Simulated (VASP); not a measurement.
# ThB2Os2 (Fddd) in VASP: a series of runs

Runs on ThB2Os2. Level: PBEsol. Tasks: single point.

Everything below comes from runs of VASP 6.6.1. Logs are shortened: lines on timing, memory, paths and dates and some standing lists are left out, and cuts for length are marked.

## 1. The cell of the first run

Symmetry: Fddd, No. 70, orthorhombic system. Conventional cell: a = 6.575 Å, b = 9.020 Å, c = 10.036 Å, α = 90.00°, β = 90.00°, γ = 90.00°. B (site symmetry 2) has 4 Os at 2.08 to 2.16 Å and 1 Th at 2.85 Å within 2.9 Å. Os (site symmetry 2) has 4 B at 2.08 to 2.16 Å and 3 Os at 2.76 to 2.80 Å and 2 Th at 3.01 Å within 3.1 Å. Within 3.8 Å of Th (site symmetry 222) lie 10 B at 2.85 to 3.68 Å and 10 Os at 3.01 to 3.64 Å and 4 Th at 3.75 Å.

## 2. Single point, PBEsol (14.88 Å³/atom)

Contents of INCAR:

```
ALGO = Normal
EDIFF = 1E-6
ENCUT = 560
GGA = PS
GGA_COMPAT = False
ISIF = 2
ISMEAR = 0
LASPH = True
LCHARG = False
LMAXMIX = 6
LREAL = False
LWAVE = False
NBANDS = 61
NELM = 200
PREC = Accurate
SIGMA = 0.05
```

Contents of KPOINTS:

```
k-points
0
Gamma
  4 4 4
```

Contents of POSCAR:

```
ThB2Os2
1.0
    0.0000000000      4.5100519239      5.0181845778
    3.2874902511      0.0000000000      5.0181845778
    3.2874902511      4.5100519239      0.0000000000
B Os Th
4 4 2
Direct
    0.3157387605      0.6842612395      0.3157387605
    0.6842612395      0.3157387605      0.6842612395
    0.5657387605      0.9342612395      0.5657387605
    0.9342612395      0.5657387605      0.9342612395
    0.6373116303      0.6373116303      0.3626883697
    0.3626883697      0.3626883697      0.6373116303
    0.6126883697      0.6126883697      0.8873116303
    0.8873116303      0.8873116303      0.6126883697
    0.0000000000      0.0000000000      0.0000000000
    0.2500000000      0.2500000000      0.2500000000
```

Potentials or basis: VASP PAW PBE potentials, release 64 (B, Os_sv_GW, Th).

On the command line:

```sh
$ cat potpaw_PBE.64/B/POTCAR potpaw_PBE.64/Os_sv_GW/POTCAR potpaw_PBE.64/Th/POTCAR > POTCAR
$ mpirun -np 1 vasp_std > vasp.out
```

OUTCAR:

```text
EDIFF = 1E-6
   ENCUT = 560
   GGA = PS
   ISIF = 2
   ISMEAR = 0
   LASPH = True
   LREAL = False
   NELM = 200
   PREC = Accurate

 ion  position               nearest neighbor table
   1  0.316  0.684  0.316-   7 2.08   8 2.08   5 2.16   6 2.16   9 2.85
   2  0.684  0.316  0.684-   7 2.08   8 2.08   5 2.16   6 2.16   9 2.85
   3  0.566  0.934  0.566-   5 2.08   6 2.08   7 2.16   8 2.16  10 2.85
   4  0.934  0.566  0.934-   5 2.08   6 2.08   7 2.16   8 2.16  10 2.85
   5  0.637  0.637  0.363-   3 2.08   4 2.08   1 2.16   2 2.16   6 2.76   7 2.80   7 2.80  10 3.01
                            10 3.01
   6  0.363  0.363  0.637-   3 2.08   4 2.08   1 2.16   2 2.16   5 2.76   8 2.80   8 2.80  10 3.01
                            10 3.01
   7  0.613  0.613  0.887-   1 2.08   2 2.08   3 2.16   4 2.16   8 2.76   5 2.80   5 2.80   9 3.01
                             9 3.01
   8  0.887  0.887  0.613-   1 2.08   2 2.08   3 2.16   4 2.16   7 2.76   6 2.80   6 2.80   9 3.01
                             9 3.01
   9  0.000  0.000  0.000-   1 2.85   2 2.85   7 3.01   8 3.01   8 3.01   7 3.01  10 3.75  10 3.75
                            10 3.75  10 3.75
  10  0.250  0.250  0.250-   3 2.85   4 2.85   6 3.01   5 3.01   6 3.01   5 3.01   9 3.75   9 3.75
                             9 3.75   9 3.75

  LATTYP: Found a face centered orthorhombic cell.
 ALAT       =     6.5749805022
 B/A-ratio  =     1.3718829805
 C/A-ratio  =     1.5264485046

  Lattice vectors:

 A1 = (   0.0000000000,   4.5100519239,   5.0181845778)
 A2 = (   3.2874902511,   0.0000000000,   5.0181845778)
 A3 = (   3.2874902511,   4.5100519239,   0.0000000000)

Analysis of symmetry for initial positions (statically):
=====================================================================
 Subroutine PRICEL returns:
 Original cell was already a primitive cell.

 Routine SETGRP: Setting up the symmetry group for a
 face centered orthorhombic supercell.

 Subroutine GETGRP returns: Found  8 space group operations
 (whereof  4 operations were pure point group operations)
 out of a pool of  8 trial point group operations.

The static configuration has the point symmetry D_2 .
 The point group associated with its full space group is D_2h.

Analysis of symmetry for dynamics (positions and initial velocities):
=====================================================================
 Subroutine PRICEL returns:
 Original cell was already a primitive cell.

 Routine SETGRP: Setting up the symmetry group for a
 face centered orthorhombic supercell.

[... 125 lines left out ...]
   NELECT =     100.0000    total number of electrons
   NUPDOWN=      -1.0000    fix difference up-down
   EMIN   =  10.00;   EMAX   =-10.00  energy-range for DOS
   EFERMI =   0.00;   METHOD = LEGACY
   ISMEAR =     0;   SIGMA  =   0.05  broadening in eV -4-tet -1-fermi 0-gaus
   EFERMI_NEDOS =   21; number of points for ismear=-14 and -15
   IALGO  =     38    algorithm
   IMIX   =      4    mixing-type and parameters
     AMIX     =   0.40;   BMIX     =  1.00
     AMIX_MAG =   1.60;   BMIX_MAG =  1.00
  volume/ion in A,a.u.               =      14.88       100.42
  Fermi-wavevector in a.u.,A,eV,Ry     =   1.433950  2.709772 27.976463  2.056212
  Thomas-Fermi vector in A             =   2.553412
   LORBIT       =      0    0 simple, 1 ext, 2 COOP (PROOUT), +10 PAW based schemes
   GGA     = PS    functional components
   LHFCALC =     F    Hartree Fock is set to
   AEXX    =    0.0000 exact exchange contribution
   IVDW    =     0    specifies the selected vdW correction
   LEPSILON=     F    determine dielectric tensor
   LRPA    =     F    only Hartree local field effects (RPA)
 non-spin polarized calculation
 Gauss-broadening in eV      SIGMA  =   0.05
  energy-cutoff  :      560.00
  volume of cell :      148.81
 maximum number of plane-waves:      4498
 NGX is ok and might be reduce to    54
   NGX = 27   NGY = 23   NGZ = 21

 number of electron     100.0000000 magnetization

 number of electron      99.9999998 magnetization

 Free energy of the ion-electron system (eV)
  ---------------------------------------------------
  ext. energy  EPLUGINS =         0.00000000
  ---------------------------------------------------
  free energy    TOTEN  =      -102.69492944 eV

  energy without entropy =     -102.69011501  energy(sigma->0) =     -102.69252222

 E-fermi :   9.5185     XC(G=0): -12.5567

 val. band max:        9.5016477013   @ k =   0.2500   0.0000   0.2500
 cond. band min:       9.5394569851   @ k =   0.5000   0.2500   0.0000
 fundamental gap:      0.0378092838
 Fermi energy:         9.5185181712

 k-point     1 :       0.0000    0.0000    0.0000
  band No.  band energies     occupation
      1     -76.4146      2.00000
      2     -76.4005      2.00000
      3     -76.3915      2.00000
      4     -76.3785      2.00000
      5     -36.1961      2.00000
      6     -36.1899      2.00000
[... 1141 lines left out ...]
     60      12.1295      0.00000
     61      12.3186      0.00000

------------------------ aborting loop because EDIFF is reached ----------------------------------------

  FORCE on cell =-STRESS in cart. coord.  units (eV):
  Direction    XX          YY          ZZ          XY          YZ          ZX
  --------------------------------------------------------------------------------------
  -------------------------------------------------------------------------------------
  Total       -0.4806220     -0.3212108     -0.4833646      0.0000000      0.0000000      0.0000000
  in kB       -5.1747763     -3.4584231     -5.2043054      0.0000000      0.0000000      0.0000000
  external PRESSURE =      -4.6125016 kB  Pullay stress =       0.0000000 kB

 VOLUME and BASIS-vectors are now :
 -----------------------------------------------------------------------------
  energy-cutoff  :      560.00
  volume of cell :      148.81
      direct lattice vectors                 reciprocal lattice vectors
     0.000000000  4.510051924  5.018184578    -0.152091706  0.110863469  0.099637626
     3.287490251  0.000000000  5.018184578     0.152091706 -0.110863469  0.099637626
     3.287490251  4.510051924  0.000000000     0.152091706  0.110863469 -0.099637626

 POSITION                                       TOTAL-FORCE (eV/Angst)
 -----------------------------------------------------------------------------------
      3.28749      2.84800      5.01818         0.000000     -0.004198      0.000000
      3.28749      6.17211      5.01818         0.000000      0.004198      0.000000
      4.93124      5.10302      7.52728         0.000000     -0.004198      0.000000
      4.93124      8.42713      7.52728         0.000000      0.004198      0.000000
      3.28749      4.51005      6.39629         0.000000      0.000000     -0.002002
      3.28749      4.51005      3.64007         0.000000      0.000000      0.002002
      4.93124      6.76508      6.14917         0.000000      0.000000      0.002002
      4.93124      6.76508      8.90539         0.000000      0.000000     -0.002002
      0.00000      0.00000      0.00000        -0.000000     -0.000000      0.000000
      1.64375      2.25503      2.50909        -0.000000      0.000000      0.000000
 -----------------------------------------------------------------------------------
    total drift:                                0.000000      0.000000      0.000000

  FREE ENERGIE OF THE ION-ELECTRON SYSTEM (eV)
  ---------------------------------------------------
  free  energy   TOTEN  =      -102.6949294430 eV

  energy  without entropy=     -102.6901150052  energy(sigma->0) =     -102.69252222
```

Run time: 7.1 min. Hardware: 1 thread of AMD EPYC 7R43 (Zen 3), shared host; peak memory 0.42 GiB.

Results:

```yaml
Free_energy: -102.6949 eV
Pressure: -0.5 GPa
Largest_force: 0.004 eV/Å
Band_gap_on_the_k_mesh: zero (bands 50 and 51 overlap by 0.65 eV)
```

Forces in eV/Å, atoms in the order of the input:
```
B    0.000 -0.004  0.000
B    0.000  0.004  0.000
B    0.000 -0.004  0.000
B    0.000  0.004  0.000
Os   0.000  0.000 -0.002
Os   0.000  0.000  0.002
Os   0.000  0.000  0.002
Os   0.000  0.000 -0.002
Th   0.000  0.000  0.000
Th   0.000  0.000  0.000
```

Caveat: the PAW data sets were made with another functional, which shifts forces and pressure a little; spin-orbit coupling is left out, which moves the levels of the heavy elements.

## 3. Single point, PBEsol (15.07 Å³/atom)

This run uses another cell than the first one, of 15.07 Å³/atom.

Contents of INCAR:

```
PREC = Accurate
ENCUT = 560
EDIFF = 1E-6
ISMEAR = 0
SIGMA = 0.05
LREAL = F
LASPH = T
NELM = 200
ALGO = Normal
ISIF = 2
LWAVE = F
LCHARG = F
GGA = PS
NBANDS = 61
GGA_COMPAT = F
LMAXMIX = 6
```

Contents of KPOINTS:

```
regular mesh
0
Gamma
  4 4 4
```

Contents of POSCAR:

```
ThB2Os2
1.0
    0.0000000000      4.5268061363      5.0456359575
    3.2994368916      0.0000000000      5.0456359575
    3.2994368916      4.5268061363      0.0000000000
B Os Th
4 4 2
Direct
    0.3159992036      0.6840007964      0.3159992036
    0.6840007964      0.3159992036      0.6840007964
    0.5659992036      0.9340007964      0.5659992036
    0.9340007964      0.5659992036      0.9340007964
    0.6373463281      0.6373463281      0.3626536719
    0.3626536719      0.3626536719      0.6373463281
    0.6126536719      0.6126536719      0.8873463281
    0.8873463281      0.8873463281      0.6126536719
    0.0000000000      0.0000000000      0.0000000000
    0.2500000000      0.2500000000      0.2500000000
```

Potentials or basis: VASP PAW PBE potentials, release 64 (B, Os_sv_GW, Th).

On the command line:

```sh
$ cat potpaw_PBE.64/B/POTCAR potpaw_PBE.64/Os_sv_GW/POTCAR potpaw_PBE.64/Th/POTCAR > POTCAR
$ mpirun -np 1 vasp_std > vasp.out
```

OUTCAR:

```text
PREC = Accurate
   ENCUT = 560
   EDIFF = 1E-6
   ISMEAR = 0
   LREAL = F
   LASPH = T
   NELM = 200
   ISIF = 2
   GGA = PS

 ion  position               nearest neighbor table
   1  0.316  0.684  0.316-   8 2.09   7 2.09   5 2.17   6 2.17   9 2.86
   2  0.684  0.316  0.684-   8 2.09   7 2.09   5 2.17   6 2.17   9 2.86
   3  0.566  0.934  0.566-   6 2.09   5 2.09   7 2.17   8 2.17  10 2.86
   4  0.934  0.566  0.934-   6 2.09   5 2.09   7 2.17   8 2.17  10 2.86
   5  0.637  0.637  0.363-   3 2.09   4 2.09   1 2.17   2 2.17   6 2.77   7 2.81   7 2.81  10 3.02
                            10 3.02
   6  0.363  0.363  0.637-   3 2.09   4 2.09   1 2.17   2 2.17   5 2.77   8 2.81   8 2.81  10 3.02
[... 1377 lines left out ...]

 VOLUME and BASIS-vectors are now :
 -----------------------------------------------------------------------------
  energy-cutoff  :      560.00
  volume of cell :      150.72
      direct lattice vectors                 reciprocal lattice vectors
     0.000000000  4.526806136  5.045635958    -0.151541010  0.110453151  0.099095536
     3.299436892  0.000000000  5.045635958     0.151541010 -0.110453151  0.099095536
     3.299436892  4.526806136  0.000000000     0.151541010  0.110453151 -0.099095536

 POSITION                                       TOTAL-FORCE (eV/Angst)
 -----------------------------------------------------------------------------------
      3.29944      2.86093      5.04564         0.000000      0.010973     -0.000000
      3.29944      6.19268      5.04564         0.000000     -0.010973     -0.000000
      4.94916      5.12434      7.56845        -0.000000      0.010973     -0.000000
      4.94916      8.45608      7.56845        -0.000000     -0.010973     -0.000000
      3.29944      4.52681      6.43164        -0.000000      0.000000     -0.030685
      3.29944      4.52681      3.65964        -0.000000      0.000000      0.030685
      4.94916      6.79021      6.18245         0.000000      0.000000      0.030685
      4.94916      6.79021      8.95445         0.000000      0.000000     -0.030685
      0.00000      0.00000      0.00000        -0.000000      0.000000     -0.000000
      1.64972      2.26340      2.52282         0.000000      0.000000     -0.000000
 -----------------------------------------------------------------------------------
    total drift:                                0.000000     -0.000000      0.000000

  FREE ENERGIE OF THE ION-ELECTRON SYSTEM (eV)
  ---------------------------------------------------
  free  energy   TOTEN  =      -102.6807321435 eV

  energy  without entropy=     -102.6758813019  energy(sigma->0) =     -102.67830672
```

Run time: 5.4 min. Hardware: 1 thread of Intel Xeon Platinum 8259CL at 2.50GHz (Skylake/Cascade Lake), shared host; peak memory 0.46 GiB.

What came out:

| Quantity | Value |
| --- | --- |
| Free energy | -102.6807 eV |
| Pressure | -3.3 GPa |
| Largest force | 0.031 eV/Å |
| Band gap on the k mesh | zero (bands 50 and 51 overlap by 0.65 eV) |

Forces in eV/Å, atoms in the order of the input:
```
B    0.000  0.011  0.000
B    0.000 -0.011  0.000
B    0.000  0.011  0.000
B    0.000 -0.011  0.000
Os   0.000  0.000 -0.031
Os   0.000  0.000  0.031
Os   0.000  0.000  0.031
Os   0.000  0.000 -0.031
Th   0.000  0.000  0.000
Th   0.000  0.000  0.000
```

Levels at points of the mesh, in eV from the Fermi level:
| k point | band 46 | band 47 | band 48 | band 49 | band 50 | band 51 | band 52 | band 53 | band 54 | band 55 |
| --- | --- | --- | --- | --- | --- | --- | --- | --- | --- | --- |
| (0.00, 0.00, 0.00) | -1.42 | -1.30 | -1.00 | -0.51 | -0.35 | -0.32 | 0.18 | 0.95 | 1.10 | 1.59 |
| (0.50, 0.00, 0.00) | -1.43 | -1.31 | -1.31 | -1.01 | 0.26 | 0.30 | 0.66 | 1.04 | 1.57 | 1.69 |
| (0.50, 0.50, 0.00) | -1.27 | -1.23 | -1.23 | -0.51 | -0.51 | -0.39 | -0.39 | 1.01 | 1.01 | 2.10 |
| (0.50, 0.00, 0.50) | -1.63 | -1.62 | -1.62 | -0.31 | -0.31 | 0.18 | 0.18 | 1.17 | 1.17 | 1.64 |
| (0.00, 0.50, 0.50) | -1.78 | -1.34 | -1.34 | -1.15 | -1.15 | 0.68 | 0.68 | 1.41 | 1.41 | 1.63 |

Caveat: the cell stands under tension; the PAW data sets were made with another functional, which shifts forces and pressure a little; spin-orbit coupling is left out, which moves the levels of the heavy elements.

The gap in the log of VASP goes by the Fermi energy; the results here count the filled bands.